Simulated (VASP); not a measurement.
# A vacancy on the C site in a supercell of ZrC, part 3 of 4

How easily does a vacancy on the C site form in ZrC? The host is relaxed first, then a supercell is run with and without the defect. The start is a cell from a database of measured crystal structures.

VASP 6.6.1, plane waves and PAW; the level of theory is named at each step.

Still holding for the runs below: The k-mesh is coarse for a metal.

So far. Step 5 (Reference C): The run ended after 3 ionic steps, 0.021 eV below its first step, once forces and stress met EDIFFG = -0.02. Step 5 (Reference C): Energy at zero smearing: -20.26929 eV.

The database entry behind the starting cell differs from later determinations by our own check (an axis about 0.7 % long against later determinations), so it need not match the best structure at ambient conditions.

## Step 6: Reference Zr

This step: LDA; plane waves and PAW (Zr_sv) (VASP 6.6.1).

System of this step: Zr. The structure is hexagonal, space group P6_3/mmc (No. 194). The conventional cell has a = 3.230 Å, b = 3.230 Å, c = 5.145 Å, α = 90.00°, β = 90.00°, γ = 120.00°. Nearest to Zr lie 12 Zr at 3.18 to 3.23 Å.

Zr is not exchanged here; its energy serves the host's formation enthalpy.

Input file INCAR:

```
SYSTEM = Zr
PREC = Normal
ENCUT = 400
EDIFF = 1E-05
NELM = 120
ISMEAR = 1
SIGMA = 0.1
LREAL = Auto
ALGO = Fast
GGA = CA
NBANDS = 18
LASPH = .TRUE.
LORBIT = 11
LWAVE = .FALSE.
LCHARG = .FALSE.
KPAR = 4
IBRION = 2
NSW = 25
ISIF = 3
EDIFFG = -0.02
POTIM = 0.4
```

Input file POSCAR:

```
Zr
1.0
    3.2300000000      0.0000000000      0.0000000000
   -1.6150000000      2.7972620542      0.0000000000
    0.0000000000      0.0000000000      5.1453900000
Zr
2
Direct
    0.0000000000      0.0000000000      0.0000000000
    0.3333333333      0.6666666667      0.5000000000
```

Input file KPOINTS:

```
Automatic mesh
0
Gamma
9 9 5
0 0 0
```

Potentials, in the order of the species: Zr_sv (LDA family, release 64).

On the command line:

```bash
$ mpirun -np 4 vasp_std
```

Log:

```text
[banner, memory and clock lines left out]
running    4 mpi-ranks, on    1 nodes
 distrk:  each k-point on    1 cores,    4 groups
 distr:  one band on    1 cores,    1 groups

 POSCAR found type information on POSCAR Zr
 POSCAR found :  1 types and       2 ions
 [... a notice as in an earlier step ...]

 LDA part: xc-table for (Slater(with rela. corr.)+CA(PZ))
 , standard interpolation
 POSCAR, INCAR and KPOINTS ok, starting setup
 FFT: planning ... GRIDC
 FFT: planning ... GRID_SOFT
 FFT: planning ... GRID
 WAVECAR not read
 entering main loop
       N       E                     dE             d eps       ncg     rms          rms(c)
DAV:   1     0.186746206046E+03    0.18675E+03   -0.11895E+04  1296   0.111E+03
DAV:   2    -0.765032505409E+01   -0.19440E+03   -0.19169E+03  1548   0.345E+02
DAV:   3    -0.190776060441E+02   -0.11427E+02   -0.11299E+02  2284   0.620E+01
DAV:   4    -0.193181427828E+02   -0.24054E+00   -0.24020E+00  1552   0.888E+00
DAV:   5    -0.193259120754E+02   -0.77693E-02   -0.77648E-02  1904   0.112E+00    0.145E+01
RMM:   6    -0.186568572013E+02    0.66905E+00   -0.88354E-01  1332   0.664E+00    0.588E+00
RMM:   7    -0.185172163656E+02    0.13964E+00   -0.88921E-01  1382   0.529E+00    0.110E+00
RMM:   8    -0.185271776441E+02   -0.99613E-02   -0.11400E-01  1512   0.242E+00    0.729E-01
RMM:   9    -0.185301849434E+02   -0.30073E-02   -0.39546E-02  1606   0.116E+00    0.388E-01
RMM:  10    -0.185293967041E+02    0.78824E-03   -0.96199E-03  1476   0.808E-01    0.111E-01
RMM:  11    -0.185296114620E+02   -0.21476E-03   -0.29330E-03  1742   0.317E-01    0.398E-02
RMM:  12    -0.185296847966E+02   -0.73335E-04   -0.69972E-04  1755   0.143E-01    0.337E-02
RMM:  13    -0.185297133175E+02   -0.28521E-04   -0.23099E-04  1464   0.797E-02    0.866E-03
RMM:  14    -0.185297260794E+02   -0.12762E-04   -0.10672E-04  1363   0.510E-02    0.144E-02
RMM:  15    -0.185297319901E+02   -0.59107E-05   -0.61195E-05  1175   0.416E-02
   1 F= -.18529732E+02 E0= -.18529027E+02  d E =-.185297E+02
 curvature:   0.00 expect dE= 0.000E+00 dE for cont linesearch  0.000E+00
 trial: gam= 0.00000 g(F)=  0.156E-46 g(S)=  0.179E+00 ort = 0.000E+00 (trialstep = 0.100E+01)
 search vector abs. value=  0.179E+00
 bond charge predicted
       N       E                     dE             d eps       ncg     rms          rms(c)
DAV:   1    -0.208345005725E+02   -0.23048E+01   -0.72499E+01  1552   0.795E+01    0.165E+01
RMM:   2    -0.187146770362E+02    0.21198E+01   -0.45925E+00  1388   0.192E+01    0.403E+00
RMM:   3    -0.184297752928E+02    0.28490E+00   -0.26101E+00  1443   0.110E+01    0.341E+00
RMM:   4    -0.185276387985E+02   -0.97864E-01   -0.57578E-01  1667   0.393E+00    0.378E-01
RMM:   5    -0.185514117934E+02   -0.23773E-01   -0.17082E-01  1678   0.226E+00    0.687E-01
RMM:   6    -0.185624467523E+02   -0.11035E-01   -0.42098E-02  1623   0.146E+00    0.383E-01
RMM:   7    -0.185628002522E+02   -0.35350E-03   -0.27220E-02  1689   0.960E-01    0.101E-01
RMM:   8    -0.185635723269E+02   -0.77207E-03   -0.73531E-03  1872   0.394E-01    0.960E-02
RMM:   9    -0.185638726309E+02   -0.30030E-03   -0.25330E-03  1816   0.234E-01    0.139E-01
RMM:  10    -0.185640134480E+02   -0.14082E-03   -0.10740E-03  1773   0.159E-01    0.180E-01
WARNING in EDDRMM: call to ZHEGV failed, returncode =   6  3      3
RMM:  11    -0.185641136430E+02   -0.10019E-03   -0.51475E-04  1565   0.106E-01    0.175E-01
RMM:  12    -0.185641161688E+02   -0.25258E-05   -0.24706E-04  1446   0.895E-02    0.143E-01
RMM:  13    -0.185640725683E+02    0.43601E-04   -0.15876E-04  1511   0.875E-02    0.949E-02
RMM:  14    -0.185640525378E+02    0.20031E-04   -0.11380E-04  1546   0.844E-02    0.468E-02
RMM:  15    -0.185640532173E+02   -0.67952E-06   -0.74536E-05  1394   0.664E-02
   2 F= -.18564053E+02 E0= -.18564390E+02  d E =-.343212E-01
[...]
3 F= -.18586822E+02 E0= -.18586729E+02  d E =-.570900E-01
[...]
4 F= -.18586805E+02 E0= -.18586689E+02  d E =-.570727E-01
[...]
5 F= -.18587634E+02 E0= -.18587506E+02  d E =-.829573E-03
 trial-energy change:   -0.000830  1 .order   -0.000843   -0.001080   -0.000606
 step:   2.0976(harm=  2.0976)  dis= 0.00000  next Energy=   -18.588034 (dE=-0.123E-02)
 bond charge predicted
       N       E                     dE             d eps       ncg     rms          rms(c)
DAV:   1    -0.185933590835E+02   -0.57288E-02   -0.30873E-01  1316   0.477E+00    0.406E-01
RMM:   2    -0.185889854087E+02    0.43737E-02   -0.56981E-03  1399   0.606E-01    0.189E-01
RMM:   3    -0.185878705920E+02    0.11148E-02   -0.31928E-03  1458   0.411E-01    0.283E-02
RMM:   4    -0.185879541375E+02   -0.83545E-04   -0.89022E-04  1538   0.153E-01    0.128E-02
RMM:   5    -0.185879823435E+02   -0.28206E-04   -0.29527E-04  1261   0.681E-02    0.540E-03
RMM:   6    -0.185879896363E+02   -0.72928E-05   -0.78127E-05  1070   0.312E-02
   6 F= -.18587990E+02 E0= -.18587832E+02  d E =-.118494E-02
 curvature:  -1.03 expect dE=-0.842E-04 dE for cont linesearch -0.262E-06
 trial: gam=-0.00678 g(F)=  0.742E-47 g(S)=  0.820E-04 ort = 0.171E-04 (trialstep = 0.116E+01)
 search vector abs. value=  0.818E-04
 reached required accuracy - stopping structural energy minimisation
```

It took 14 s on 4 MPI ranks of AMD EPYC 7R43, shared host; peak memory 0.44 GiB.

OUTCAR, selected parts (step 6):

```text
   k-points           NKPTS =     36   k-points in BZ     NKDIM =     36   number of bands    NBANDS=     18

   ENCUT  =  400.0 eV  29.40 Ry    5.42 a.u.   5.27  5.27  8.39*2*pi/ulx,y,z

   NELECT =      24.0000    total number of electrons

 E-fermi :   9.5415

 k-point     1 :       0.0000    0.0000    0.0000
  band No.  band energies     occupation
    ...
      6     -16.4808      2.00000
      7     -16.4620      2.00000
      8     -16.4620      2.00000
      9       3.7937      2.00000
     10       6.3130      2.00000
     11      10.3900     -0.00000
     12      10.3900     -0.00000
     13      10.3915     -0.00000
     14      10.9156     -0.00000
     15      11.1054     -0.00000
    ...

  Total       -0.0388722     -0.0388722     -0.0350081      0.0000000     -0.0000000      0.0000000
  in kB       -1.4261870     -1.4261870     -1.2844146      0.0000000     -0.0000000      0.0000000
  external PRESSURE =      -1.3789296 kB  Pullay stress =       0.0000000 kB

 POSITION                                       TOTAL-FORCE (eV/Angst)
 -----------------------------------------------------------------------------------
      0.00000      0.00000      0.00000         0.000000      0.000000      0.000000
     -0.00000      1.81683      2.54604        -0.000000     -0.000000      0.000000
 -----------------------------------------------------------------------------------
    total drift:                                0.000000     -0.000000     -0.000000

  FREE ENERGIE OF THE ION-ELECTRON SYSTEM (eV)
  ---------------------------------------------------
  free  energy   TOTEN  =       -18.5879896363 eV

  energy  without entropy=      -18.5875172563  energy(sigma->0) =      -18.58783218

[... 1 part as in an earlier step ...]

[... 15 further parts left out ...]
```

The run keeps the 24 symmetry operations of its start, so it cannot find a distortion of lower symmetry.

Relaxation path:

```csv
step,energy less that of the first step (eV),largest force (eV/Å),pressure (GPa),volume (Å³)
1,0.0000,0.0000,-6.05,46.49
2,-0.0343,0.0000,4.49,41.93
3,-0.0571,0.0000,0.07,43.62
4,-0.0571,0.0000,-0.13,43.68
5,-0.0579,0.0000,-0.11,43.67
6,-0.0583,0.0000,-0.14,43.67
```

| conventional cell, symmetrised | before | after | change |
| --- | --- | --- | --- |
| a (Å) | 3.230 | 3.147 | -2.6 % |
| b (Å) | 3.230 | 3.147 | -2.6 % |
| c (Å) | 5.145 | 5.092 | -1.0 % |
| volume (Å³/atom) | 23.24 | 21.83 | -6.1 % |

Final coordinates:

```xyz
2
Lattice="3.1468 0.0000 0.0000 -1.5734 2.7252 0.0000 0.0000 0.0000 5.0921" Properties=species:S:1:pos:R:3 pbc="T T T"
Zr    0.0000    0.0000    0.0000
Zr    0.0000    1.8168    2.5460
```

Numbers from this step:

```
electronic cycles       : 59
electrons               : 24
free energy (TOTEN)     : -18.59 eV
energy at zero smearing : -18.59 eV
Fermi energy            : 9.541 eV
metallic                : yes
```

The run ended after 6 ionic steps, 0.058 eV below its first step, once forces and stress met EDIFFG = -0.02.

Energy at zero smearing: -18.58783 eV.

(Part 3 of 4 ends here.)

[Lines on the potential files, build, host, timing and source positions are cut from VASP's logs without a mark.]

[Logs are printed without paths, hosts, clocks, repeated set-up lines and the standing remarks that a program may print on its own settings, such as how far it seeks lower states.]

[Hosts, paths, dates, database ids (printed as entryN), source tags and the programs' standing remarks are cut or masked in the printed files.]

[Runs that stopped without an error message from VASP are left out.]

[In band tables of VASP the shares of atoms and orbitals are scaled to a sum of 1 inside the atoms' spheres.]
